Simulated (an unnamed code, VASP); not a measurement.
## Si57O97 (amorphous SiO1.7) in two plane-wave programs

One calculation is typed for both programs; each brings its own data sets. How far apart do they land? Of the first pair: The structure shown is the start of the unnamed-code relaxation below; VASP solves that cell, so the two are compared at the walk's first step.

Main program and level: unnamed code; plane waves, with VASP 6.6.1 beside it; PBE.

## (1) The starting structure

The cell holds 154 atoms: 57 Si and 97 O. Its edges and angles: a = 12.680 Å, b = 12.798 Å, c = 12.519 Å, α = 89.1°, β = 90.3°, γ = 89.2°. As first built, before any earlier steps moved the atoms or strained the cell (in the runner's words): 154 atoms (57 Si, 97 O) placed at random at 2.22 g/cm^3, melted at 5000 K for 10 ps at fixed volume with the Tersoff Si-O potential (Munetoh et al., Comput. Mater. Sci. 39, 334 (2007)). Quenched from 5000 K to 100 K at 30 K/ps and fixed volume, held 5 ps.

## (2) the unnamed code: relaxation, PBE

The unnamed code runs on its PAW soft_1 files.

The two programs are compared at the cell with which this relaxation starts, whose forces are those of its first step.

input.yaml

```yaml
crystal:
  lattice:
    - [12.67968, 0.08367, -0.03438]
    - [0.08367, 12.79754, 0.09744]
    - [-0.03438, 0.09744, 12.51869]
  atoms:
    - { symbol: Si, position: [0.1822, 0.22914, 0.9151] }
    - { symbol: Si, position: [0.88878, 0.22939, 0.75231] }
    - { symbol: Si, position: [0.75203, 0.01368, 0.1485] }
    - { symbol: Si, position: [0.93575, 0.59332, 0.52899] }
    - { symbol: Si, position: [0.54348, 0.16863, 0.62175] }
    - { symbol: Si, position: [0.02973, 0.16712, 0.09259] }
    - { symbol: Si, position: [0.21237, 0.53366, 0.16993] }
    - { symbol: Si, position: [0.31897, 0.08794, 0.07487] }
    - { symbol: Si, position: [0.74736, 0.90557, 0.35756] }
    - { symbol: Si, position: [0.32864, 0.41946, 0.86575] }
    - { symbol: Si, position: [0.74151, 0.07176, 0.52556] }
    - { symbol: Si, position: [0.0799, 0.60838, 0.34808] }
    - { symbol: Si, position: [0.48067, 0.37459, 0.28404] }
    - { symbol: Si, position: [0.56439, 0.40607, 0.82404] }
    - { symbol: Si, position: [0.64912, 0.32835, 0.128] }
    - { symbol: Si, position: [0.3643, 0.9063, 0.83876] }
    - { symbol: Si, position: [0.50046, 0.96884, 0.29458] }
    - { symbol: Si, position: [0.04804, 0.35483, 0.86909] }
    - { symbol: Si, position: [0.73749, 0.07806, 0.83737] }
    - { symbol: Si, position: [0.92933, 0.14755, 0.41811] }
    - { symbol: Si, position: [0.01873, 0.63724, 0.12626] }
    - { symbol: Si, position: [0.57838, 0.59918, 0.71871] }
    - { symbol: Si, position: [0.93999, 0.38068, 0.57362] }
    - { symbol: Si, position: [0.279, 0.9122, 0.07007] }
    - { symbol: Si, position: [0.08815, 0.13035, 0.70868] }
    - { symbol: Si, position: [0.52472, 0.06057, 0.86546] }
    - { symbol: Si, position: [0.39444, 0.40016, 0.6432] }
    - { symbol: Si, position: [0.22729, 0.53475, 0.49015] }
    - { symbol: Si, position: [0.84841, 0.21674, 0.21169] }
    - { symbol: Si, position: [0.40997, 0.6703, 0.561] }
[... 118 atom lines left out ...]
    - { symbol: O, position: [0.42398, 0.87624, 0.33258] }
    - { symbol: O, position: [0.38441, 0.68106, 0.30417] }
    - { symbol: O, position: [0.15917, 0.15021, 0.80982] }
    - { symbol: O, position: [0.86553, 0.85814, 0.38026] }
    - { symbol: O, position: [0.05668, 0.3395, 0.55193] }
    - { symbol: O, position: [0.77124, 0.803, 0.59397] }
kpoints:
  mp_grid: { grid: [1, 1, 1] }
hamiltonian:
  xc: pbe
  pseudopotentials: { kind: paw, paw: { folder: soft_1 } }
scf:
  occupations: { method: gaussian, width: 0.025 }
output:
  forces: true
  eigenvalues: true
  stress: true
relax:
  f_tol: 0.05
  max_steps: 70
```

Run with:

```bash
> dft run input.yaml --threads 4 --pin off --max-ram 15872MiB --backend cpu --events-out ev --progress --plain --runs-dir out
```

Numbers of over 12 decimals in the logs are rounded to 6 here.

The program printed:

```text
Warning: output.stress: scf.convergence.dr2_threshold = 1e-7 eV (the SCF's general default) is looser than the 1.08e-8 eV advised for a printed stress (1e-10 eV for each atom of the cell: 154, of which 108 are counted). What an SCF threshold leaves in a stress goes as its square root, and in the free energy as the threshold itself, and one threshold admits the most on a small cell: [figures from the program's tests c [...]
Engine: dft, aarch64-unknown-linux-gnu
Pseudopotentials: kind: paw
Pseudopotential: Si, paw, valence charge 4, recommended cutoff 420 eV (normal), soft_1/Si.paw
Pseudopotential: O, paw, valence charge 6, recommended cutoff 420 eV (normal), soft_1/O.paw
Functional definition: PBE
  parameter kappa = 0.804
  parameter beta = 0.066725
  exchange = pbe_x(kappa = kappa, mu = beta*pi^2/3)
  correlation = pbe_c(beta = beta)
Crystal: 154 atoms, lattice volume = 2031.168 Å³
Basis set: ecut = 420 eV, 39677 PW (Γ), exchange–correlation on 180×180×180 points (8 copies of the dense FFT grid, shifted against one another)
Bands: 559, of which v1, the nominal top of the filled ones, is band 405 counted from 1 (404 counted from 0)
Symmetry: 1 space group operations
Space group: P1 (ITA 1), of the structure as read, at distance tolerance 1.3e-4 Å
k-points: 1
Non-local potential: Si, projectors of the file, l = 0: 2, l = 1: 2, l = 2: 1
Non-local potential: O, projectors of the file, l = 0: 2, l = 1: 2, l = 2: 1
PAW form: soft (Blöchl's): semilocal exchange-correlation on the pseudo side does not see the compensation charge
PAW one-centre angular grid: Si, 110 points (default); XC on 64 Gauss nodes
PAW one-centre angular grid: O, 110 points (default); XC on 64 Gauss nodes
Initial density: superposition of atomic densities (chi_scale 0.1, normalization cell, long waves kept (reshape's long-wave potential 0.74 eV rms))
Initial wavefunctions: pseudopotential atomic-orbital guess
Functional: x = pbe(κ = 0.804, μ = 0.219515), c = pbe(β = 0.066725)
SCF iter   1: F=—  HF=-91483.678423 eV  |F-HF|=—  |Δ(HF+E_count)|=         —  Δρ=1.27e-1  dr2=3.01e2  ethr=3.10e-3  ⟨swp⟩=6.0  Hψ=2515  notcnv=0  defer=109
preconditioner: auto → Resta (q_TF=auto, 2.341 Å⁻¹)  ε∞=2.8  [insulator: Δε(μ)=1.609 eV  Ē_g=17.387 eV  σ=0.025 eV  W_gap=1.00  n_scr=454 (ndim 8)  ℏωp=23.4 eV  f_vac=0.092  D(μ)=0.00/eV (n_scr^D=0)  ε∞_Penn≈2.8]
SCF iter   2: F=—  HF=-91400.901194 eV  |F-HF|=—  |Δ(HF+E_count)|=    8.28e1  Δρ=4.27e-2  dr2=2.54e1  ethr=3.10e-3  ⟨swp⟩=3.0  Hψ=1369  notcnv=0  defer=146
SCF iter   3: F=—  HF=-91396.435400 eV  |F-HF|=—  |Δ(HF+E_count)|=    4.47e0  Δρ=2.00e-2  dr2=6.81e0  ethr=3.10e-3  ⟨swp⟩=3.0  Hψ=653  notcnv=0  defer=146
SCF iter   4: F=—  HF=-91395.904564 eV  |F-HF|=—  |Δ(HF+E_count)|=   5.31e-1  Δρ=1.32e-2  dr2=1.75e1  ethr=8.41e-4  ⟨swp⟩=3.0  Hψ=977  notcnv=0  defer=147  recentre
SCF iter   5: F=—  HF=-91395.839448 eV  |F-HF|=—  |Δ(HF+E_count)|=   6.51e-2  Δρ=4.94e-3  dr2=7.57e-1  ethr=8.41e-4  ⟨swp⟩=2.0  Hψ=652  notcnv=0  defer=147
SCF iter   6: F=—  HF=-91395.790356 eV  |F-HF|=—  |Δ(HF+E_count)|=   4.91e-2  Δρ=2.02e-3  dr2=2.16e-1  ethr=9.35e-5  ⟨swp⟩=3.0  Hψ=756  notcnv=0  defer=147
SCF iter   7: F=—  HF=-91395.832113 eV  |F-HF|=—  |Δ(HF+E_count)|=   4.18e-2  Δρ=1.47e-3  dr2=1.83e-1  ethr=2.67e-5  ⟨swp⟩=2.0  Hψ=975  notcnv=0  defer=147
SCF iter   8: F=—  HF=-91395.824848 eV  |F-HF|=—  |Δ(HF+E_count)|=   7.26e-3  Δρ=1.05e-3  dr2=1.28e-1  ethr=2.26e-5  ⟨swp⟩=2.0  Hψ=425  notcnv=0  defer=147
SCF iter   9: F=—  HF=-91395.810737 eV  |F-HF|=—  |Δ(HF+E_count)|=   1.41e-2  Δρ=8.44e-4  dr2=8.58e-2  ethr=1.58e-5  ⟨swp⟩=2.0  Hψ=429  notcnv=0  defer=147
SCF iter  10: F=—  HF=-91395.801943 eV  |F-HF|=—  |Δ(HF+E_count)|=   8.79e-3  Δρ=7.15e-4  dr2=6.17e-2  ethr=1.06e-5  ⟨swp⟩=2.0  Hψ=414  notcnv=0  defer=147
SCF iter  11: F=—  HF=-91395.797008 eV  |F-HF|=—  |Δ(HF+E_count)|=   4.94e-3  Δρ=5.98e-4  dr2=4.31e-2  ethr=7.61e-6  ⟨swp⟩=1.0  Hψ=559  notcnv=0  defer=147
[...]
- { symbol: Si, position: [0.813919, 0.896476, 0.647006] }
    - { symbol: Si, position: [0.243248, 0.357832, 0.311400] }
    - { symbol: Si, position: [0.202198, 0.916544, 0.404474] }
    - { symbol: Si, position: [0.342819, 0.794261, 0.277464] }
    - { symbol: Si, position: [0.965148, 0.912220, 0.356314] }
    - { symbol: Si, position: [0.880216, 0.478317, 0.995689] }
    - { symbol: Si, position: [0.150183, 0.512892, 0.733068] }
    - { symbol: Si, position: [0.114656, 0.229604, 0.557731] }
    - { symbol: Si, position: [0.479628, 0.589607, 0.319854] }
    - { symbol: Si, position: [0.646182, 0.189565, 0.926740] }
    - { symbol: O, position: [0.946544, 0.773904, 0.776978] }
    - { symbol: O, position: [1.002461, 0.547661, 0.418019] }
    - { symbol: O, position: [0.487956, 0.739510, 0.493949] }
    - { symbol: O, position: [0.071178, 0.420514, 0.765164] }
    - { symbol: O, position: [0.264425, 0.136231, 0.980722] }
    - { symbol: O, position: [0.620530, 0.282259, 0.833612] }
    - { symbol: O, position: [0.871208, 0.390132, 0.453494] }
    - { symbol: O, position: [0.410676, 0.679222, 0.936133] }
    - { symbol: O, position: [0.00759239, 0.756618, 0.072995] }
    - { symbol: O, position: [0.937046, 0.265597, 0.127891] }
    - { symbol: O, position: [0.261057, 0.503214, 0.800591] }
    - { symbol: O, position: [0.940154, 0.032646, 0.365299] }
    - { symbol: O, position: [0.675757, 0.455382, 0.126905] }
    - { symbol: O, position: [0.308409, 0.599552, 0.109490] }
    - { symbol: O, position: [0.838562, 0.146952, 0.508164] }
    - { symbol: O, position: [0.922151, 0.287428, 0.846214] }
    - { symbol: O, position: [0.580469, 0.655765, 0.818624] }
    - { symbol: O, position: [0.464391, 0.830133, 0.811792] }
    - { symbol: O, position: [0.674034, 0.265225, 0.028470] }
    - { symbol: O, position: [0.019665, 0.880254, 0.247211] }
    - { symbol: O, position: [0.748877, 0.917789, 0.221870] }
    - { symbol: O, position: [0.119965, 0.815913, 0.647069] }
    - { symbol: O, position: [0.376637, 0.471878, 0.974870] }
    - { symbol: O, position: [0.172408, 0.507274, 0.605922] }
[...]
- { symbol: O, position: [0.722503, 0.023418, 0.398179] }
    - { symbol: O, position: [0.823217, 0.621162, 0.476799] }
    - { symbol: O, position: [0.402279, 0.882067, 0.350187] }
    - { symbol: O, position: [0.381928, 0.674984, 0.305943] }
    - { symbol: O, position: [0.157522, 0.139695, 0.822136] }
    - { symbol: O, position: [0.856981, 0.850822, 0.384296] }
    - { symbol: O, position: [0.050963, 0.340218, 0.547999] }
    - { symbol: O, position: [0.774233, 0.798955, 0.576759] }
```

The job ended after 15 min (4 threads of Arm Neoverse V2, shared host; peak memory 3.1 GiB).

## (3) VASP: single point, PBE, start cell, pair 1

The same cell, functional, mesh and smearing now go to VASP, with its own data sets.

Lines of VASP's logs that name or quote its potential files are left out.

INCAR

```
SYSTEM = Si57O97
PREC = Accurate
ENCUT = 520
EDIFF = 1E-06
NELM = 120
ISMEAR = 0
SIGMA = 0.025
LREAL = Auto
ALGO = Normal
GGA = PE
NBANDS = 512
LORBIT = 11
LWAVE = .FALSE.
LCHARG = .FALSE.
ISIF = 2
LASPH = .TRUE.
GGA_COMPAT = .FALSE.
```

POSCAR

```
Si57O97
1.0
   12.6796800000      0.0836700000     -0.0343800000
    0.0836700000     12.7975400000      0.0974400000
   -0.0343800000      0.0974400000     12.5186900000
Si O
57 97
Direct
    0.1821961761      0.2291368833      0.9150986890
    0.8887819922      0.2293902396      0.7523075130
    0.7520269097      0.0136829500      0.1484996768
    0.9357525917      0.5933219061      0.5289896856
    0.5434810983      0.1686295915      0.6217466534
    0.0297326614      0.1671172775      0.0925926196
    0.2123705499      0.5336629521      0.1699300152
    0.3189683138      0.0879400580      0.0748718317
    0.7473630299      0.9055668275      0.3575578522
    0.3286414377      0.4194590616      0.8657476622
    0.7415064542      0.0717597100      0.5255582434
    0.0798966160      0.6083824268      0.3480768405
    0.4806685626      0.3745880437      0.2840413435
    0.5643876507      0.4060688973      0.8240427947
    0.6491194883      0.3283533884      0.1280023688
    0.3642999419      0.9062983941      0.8387630748
    0.5004594161      0.9688363797      0.2945837286
    0.0480367339      0.3548335518      0.8690906574
    0.7374915821      0.0780619522      0.8373678559
    0.9293317262      0.1475519752      0.4181086807
    0.0187325624      0.6372419660      0.1262633046
    0.5783801751      0.5991835842      0.7187094067
    0.9399897704      0.3806792472      0.5736162060
    0.2789964109      0.9122009835      0.0700717913
    0.0881534800      0.1303508755      0.7086787298
    0.5247203819      0.0605714948      0.8654609868
    0.3944367856      0.4001568811      0.6432038376
    0.2272934727      0.5347529569      0.4901477728
    0.8484080720      0.2167437553      0.2116873857
    0.4099711417      0.6703033482      0.5609996293
[... 118 atom lines left out ...]
    0.4239790882      0.8762401871      0.3325823674
    0.3844082153      0.6810604148      0.3041734740
    0.1591738672      0.1502064807      0.8098160653
    0.8655322852      0.8581437148      0.3802585955
    0.0566788263      0.3395009832      0.5519321624
    0.7712366560      0.8029975952      0.5939735732
```

KPOINTS

```
Automatic mesh
0
Gamma
1 1 1
0 0 0
```

The projector-augmented-wave data sets are Si and O (PBE family, release 64).

Run with:

```bash
> export OMP_NUM_THREADS=3
> mpirun -np 1 vasp_gam
```

The program printed:

```text
[banner, memory and clock lines left out]
running    1 mpi-ranks, on    1 nodes
[...]
Offloading initialized ...    1 GPUs detected
[...]
LDA part: xc-table for (Slater+PW92), standard interpolation
 POSCAR, INCAR and KPOINTS ok, starting setup
[...]
entering main loop
       N       E                     dE             d eps       ncg     rms          rms(c)
DAV:   1     0.752663729069E+04    0.75266E+04   -0.48079E+05  1040   0.155E+03
DAV:   2    -0.624501984734E+03   -0.81511E+04   -0.78706E+04  1248   0.380E+02
DAV:   3    -0.129652585180E+04   -0.67202E+03   -0.66691E+03  1216   0.115E+02
DAV:   4    -0.131084530606E+04   -0.14319E+02   -0.14259E+02  1200   0.181E+01
[...]
DAV:  19    -0.114397955464E+04   -0.31934E-05   -0.62248E-05  1144   0.129E-02    0.160E-02
DAV:  20    -0.114397955358E+04    0.10661E-05   -0.58245E-06  1192   0.410E-03    0.114E-02
DAV:  21    -0.114397955283E+04    0.74573E-06   -0.64430E-06  1128   0.679E-03
   1 F= -.11439796E+04 E0= -.11439781E+04  d E =-.298229E-02
```

OUTCAR, selected parts (step 3):

```text
  Total      254.4308520    237.1779797    244.7326745      1.5091493      4.6090780     -6.2670555
  in kB      200.6940566    187.0850587    193.0441723      1.1904110      3.6356226     -4.9434287
  external PRESSURE =     193.6077625 kB  Pullay stress =       0.0000000 kB

 POSITION                                       TOTAL-FORCE (eV/Angst)
[...]
11.89310      3.93680     10.57740        -0.599975      0.268517      1.228370
      7.04210      8.45040     10.37520        -0.054099      0.170090      1.292601
      5.74650     10.60500     10.37760         1.035211     -0.609233     -1.158459
      7.99360      3.44290      0.32320        -0.124522     -0.421481     -0.623490
      0.39110     11.34020      3.23260         0.863557     -0.563409     -0.582543
      9.42720     11.90660      2.99900        -0.362542     -1.108700     -0.726421
      1.61540     10.54540      8.09500         0.163795     -0.704016      0.280372
      4.66440      6.22290     12.13320         0.313663     -0.264950      0.946222
      2.35880      6.46350      7.58710        -0.409429     -0.651131     -0.092264
      2.52790      0.54070      4.42550         0.133068      0.757309     -0.020299
      8.60260      8.36980      8.29930         0.777001     -0.018220      0.722660
      5.90620      6.42780      3.33080        -0.507690     -0.112685     -1.307019
      6.55800      7.31580      1.04140         0.204549      0.553139      1.485718
     12.58190      8.95670      7.37460        -0.199795      0.855067     -1.002897
[...]
-----------------------------------------------------------------------------------
    total drift:                                0.019355      0.004914     -0.003033

  FREE ENERGIE OF THE ION-ELECTRON SYSTEM (eV)
  ---------------------------------------------------
  free  energy   TOTEN  =     -1143.9795528306 eV

  energy  without entropy=    -1143.9765705423  energy(sigma->0) =    -1143.97806169

[... 3 further parts left out ...]
[key lines of the parts left out:]
E-fermi :   5.3788
```

The run ends at a pressure of 19.36 GPa, with forces up to 2.3 eV/Å.

(Part 1 of 2 ends here.)

[Lines on the potential files, build, host, timing and source positions are cut from VASP's logs without a mark.]

[Logs are printed without paths, hosts, clocks, repeated set-up lines and the standing remarks that a program may print on its own settings, such as how far it seeks lower states.]

[Hosts, paths, dates, database ids (printed as entryN), source tags and the programs' standing remarks are cut or masked in the printed files.]

[VASP runs that did not converge can be left out without a line of their own.]
